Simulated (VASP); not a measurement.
# SiC: convergence, MP2 pressure from two volumes

SiC, F-43m (no. 216), 2 atoms in the cell. HF, MP2 total energies; PAW potentials Si_GW, C_GW (PBE set). VASP 6.6.1.

Wanted: MP2 pressure within 0.5 GPa.

Volumes (share of the given one): 0.97, 1.03; Algorithm: Laplace-transformed MP2.

The series start from Plane-wave cutoff ENCUT (eV): 350; k mesh of the correlation step: 2x2x2; k mesh of the Hartree-Fock energy: 4x4x4; Share of all bands kept (NBANDS over plane waves): 1; Frequency points NOMEGA: 6; KPAR: 4. Each series keeps the choices made before it, and each single choice may use up half of a tolerance. Times cover all steps of a run.

## Plane-wave cutoff ENCUT (eV)

| Plane-wave cutoff ENCUT (eV) | MP2 pressure (GPa) | Time (s) |
|---|---|---|
| 250 | -6.13 | 69 |
| 350 | -0.22 | 132 |
| 450 | 0.69 | 198 |
| 550 (reference) | 0.10 | 272 |

Chosen: 550; the next looser run is off by more than half of the tolerance, so convergence isn't shown beyond this value.

## k mesh of the correlation step

| k mesh of the correlation step | MP2 pressure (GPa) | Time (s) |
|---|---|---|
| 1x1x1 | 7.24 | 56 |
| 2x2x2 | 0.10 | 272 |
| 3x3x3 (reference) | -0.20 | 2847 |

Chosen: 3x3x3; the next looser run is off by more than half of the tolerance, so convergence isn't shown beyond this value.

## k mesh of the Hartree-Fock energy

| k mesh of the Hartree-Fock energy | MP2 pressure (GPa) |
|---|---|
| 3x3x3 | 1.00 |
| 4x4x4 | -0.20 |
| 5x5x5 (reference) | -0.47 |

Chosen: 5x5x5; the next looser run is off by more than half of the tolerance, so convergence isn't shown beyond this value.

Also changed on the way: bands in all (NBANDS): 640.

A joint check of all choices isn't shown.

## The input

INCAR.step1:
```
SYSTEM = SiC
ISMEAR   = 0              ! smearing method
SIGMA    = 0.01           ! smearing width, eV
EDIFF    = 1E-7           ! SCF threshold, eV
PREC     = Accurate       ! precision mode
LASPH    = .True.         ! aspherical terms in the spheres
LREAL    = .False.        ! projectors in reciprocal space
LCHARG   = .False.        ! write CHGCAR
ENCUT    = 550            ! plane-wave cutoff, eV
GGA      = PE             ! functional
LWAVE    = .True.         ! write WAVECAR
ALGO     = Normal         ! electronic algorithm
```

INCAR.step2, as INCAR.step1 but for:
```
- EDIFF = 1E-7
- LWAVE = .True.
- ALGO = Normal
+ EDIFF = 1E-6
+ LHFCALC = .True.
+ AEXX = 1.0
+ ALDAC = 0.0
+ AGGAC = 0.0
+ HFRCUT = -1
+ PRECFOCK = Fast
+ ALGO = All
+ LWAVE = .False.
+ KPAR = 8
```

INCAR.step3:
```
SYSTEM = SiC
ISMEAR   = 0              ! smearing method
SIGMA    = 0.01           ! smearing width, eV
EDIFF    = 1E-6           ! SCF threshold, eV
PREC     = Accurate       ! precision mode
LASPH    = .True.         ! aspherical terms in the spheres
LREAL    = .False.        ! projectors in reciprocal space
LCHARG   = .False.        ! write CHGCAR
ENCUT    = 550            ! plane-wave cutoff, eV
GGA      = PE             ! functional
LWAVE    = .True.         ! write WAVECAR
ALGO     = Normal         ! electronic algorithm
```

INCAR.step4, as INCAR.step3 but for:
```
- EDIFF = 1E-6
- ALGO = Normal
+ EDIFF = 1E-7
+ LHFCALC = .True.
+ AEXX = 1.0
+ ALDAC = 0.0
+ AGGAC = 0.0
+ HFRCUT = -1
+ PRECFOCK = Fast
+ LORBITALREAL = .True.
+ ALGO = All
```

INCAR.step5, as INCAR.step4 but for:
```
- EDIFF = 1E-7
- ALGO = All
+ EDIFF = 1E-8
+ ALGO = Exact
+ NELM = 1
+ NBANDS = 609
```

INCAR.step6, as INCAR.step5 but for:
```
- HFRCUT = -1
- ALGO = Exact
- NELM = 1
- NBANDS = 609
- LWAVE = .True.
+ ALGO = ACFDTRK
+ NOMEGA = 6
+ LMP2LT = .True.
+ KPAR = 4
+ NBANDS = 616
+ LWAVE = .False.
```

INCAR.step11, as INCAR.step6 but for:
```
- ALGO = ACFDTRK
- NOMEGA = 6
- LMP2LT = .True.
- KPAR = 4
- NBANDS = 616
- LWAVE = .False.
+ HFRCUT = -1
+ ALGO = Exact
+ NELM = 1
+ NBANDS = 634
+ LWAVE = .True.
```

INCAR.step12, as INCAR.step11 but for:
```
- HFRCUT = -1
- ALGO = Exact
- NELM = 1
- NBANDS = 634
- LWAVE = .True.
+ ALGO = ACFDTRK
+ NOMEGA = 6
+ LMP2LT = .True.
+ KPAR = 4
+ NBANDS = 640
+ LWAVE = .False.
```

KPOINTS.step1:
```
Automatic mesh
0
Gamma
  5 5 5
  0 0 0
```

KPOINTS.step3:
```
Automatic mesh
0
Gamma
  3 3 3
  0 0 0
```

POSCAR.step1:
```
SiC
1.0
    0.0000000000      2.1569883941      2.1569883941
    2.1569883941      0.0000000000      2.1569883941
    2.1569883941      2.1569883941      0.0000000000
Si C
1 1
Direct
    0.0000000000      0.0000000000      0.0000000000
    0.7500000000      0.7500000000      0.7500000000
```

POSCAR.step7:
```
SiC
1.0
    0.0000000000      2.2005756606      2.2005756606
    2.2005756606      0.0000000000      2.2005756606
    2.2005756606      2.2005756606      0.0000000000
Si C
1 1
Direct
    0.0000000000      0.0000000000      0.0000000000
    0.7500000000      0.7500000000      0.7500000000
```

Commands (each step's output is kept before the next begins):
```
cat potpaw_PBE.64/Si_GW/POTCAR potpaw_PBE.64/C_GW/POTCAR > POTCAR
cp INCAR.step1 INCAR
cp KPOINTS.step1 KPOINTS
cp POSCAR.step1 POSCAR
mpirun -np 8 vasp_std > vasp.out
cp INCAR.step2 INCAR
mpirun -np 8 vasp_std > vasp.out
rm WAVECAR CHG
cp INCAR.step3 INCAR
cp KPOINTS.step3 KPOINTS
mpirun -np 8 vasp_std > vasp.out
cp INCAR.step4 INCAR
mpirun -np 8 vasp_std > vasp.out
cp INCAR.step5 INCAR
mpirun -np 8 vasp_std > vasp.out
cp INCAR.step6 INCAR
mpirun -np 8 vasp_std > vasp.out
rm WAVECAR CHG
cp INCAR.step1 INCAR
cp KPOINTS.step1 KPOINTS
cp POSCAR.step7 POSCAR
mpirun -np 8 vasp_std > vasp.out
cp INCAR.step2 INCAR
mpirun -np 8 vasp_std > vasp.out
rm WAVECAR CHG
cp INCAR.step3 INCAR
cp KPOINTS.step3 KPOINTS
mpirun -np 8 vasp_std > vasp.out
cp INCAR.step4 INCAR
mpirun -np 8 vasp_std > vasp.out
cp INCAR.step11 INCAR
mpirun -np 8 vasp_std > vasp.out
cp INCAR.step12 INCAR
mpirun -np 8 vasp_std > vasp.out
```

The chosen input took VASP 6.6.1 3164 s on 8 cores (Intel Xeon Platinum 8559C (Emerald Rapids)), a shared host.
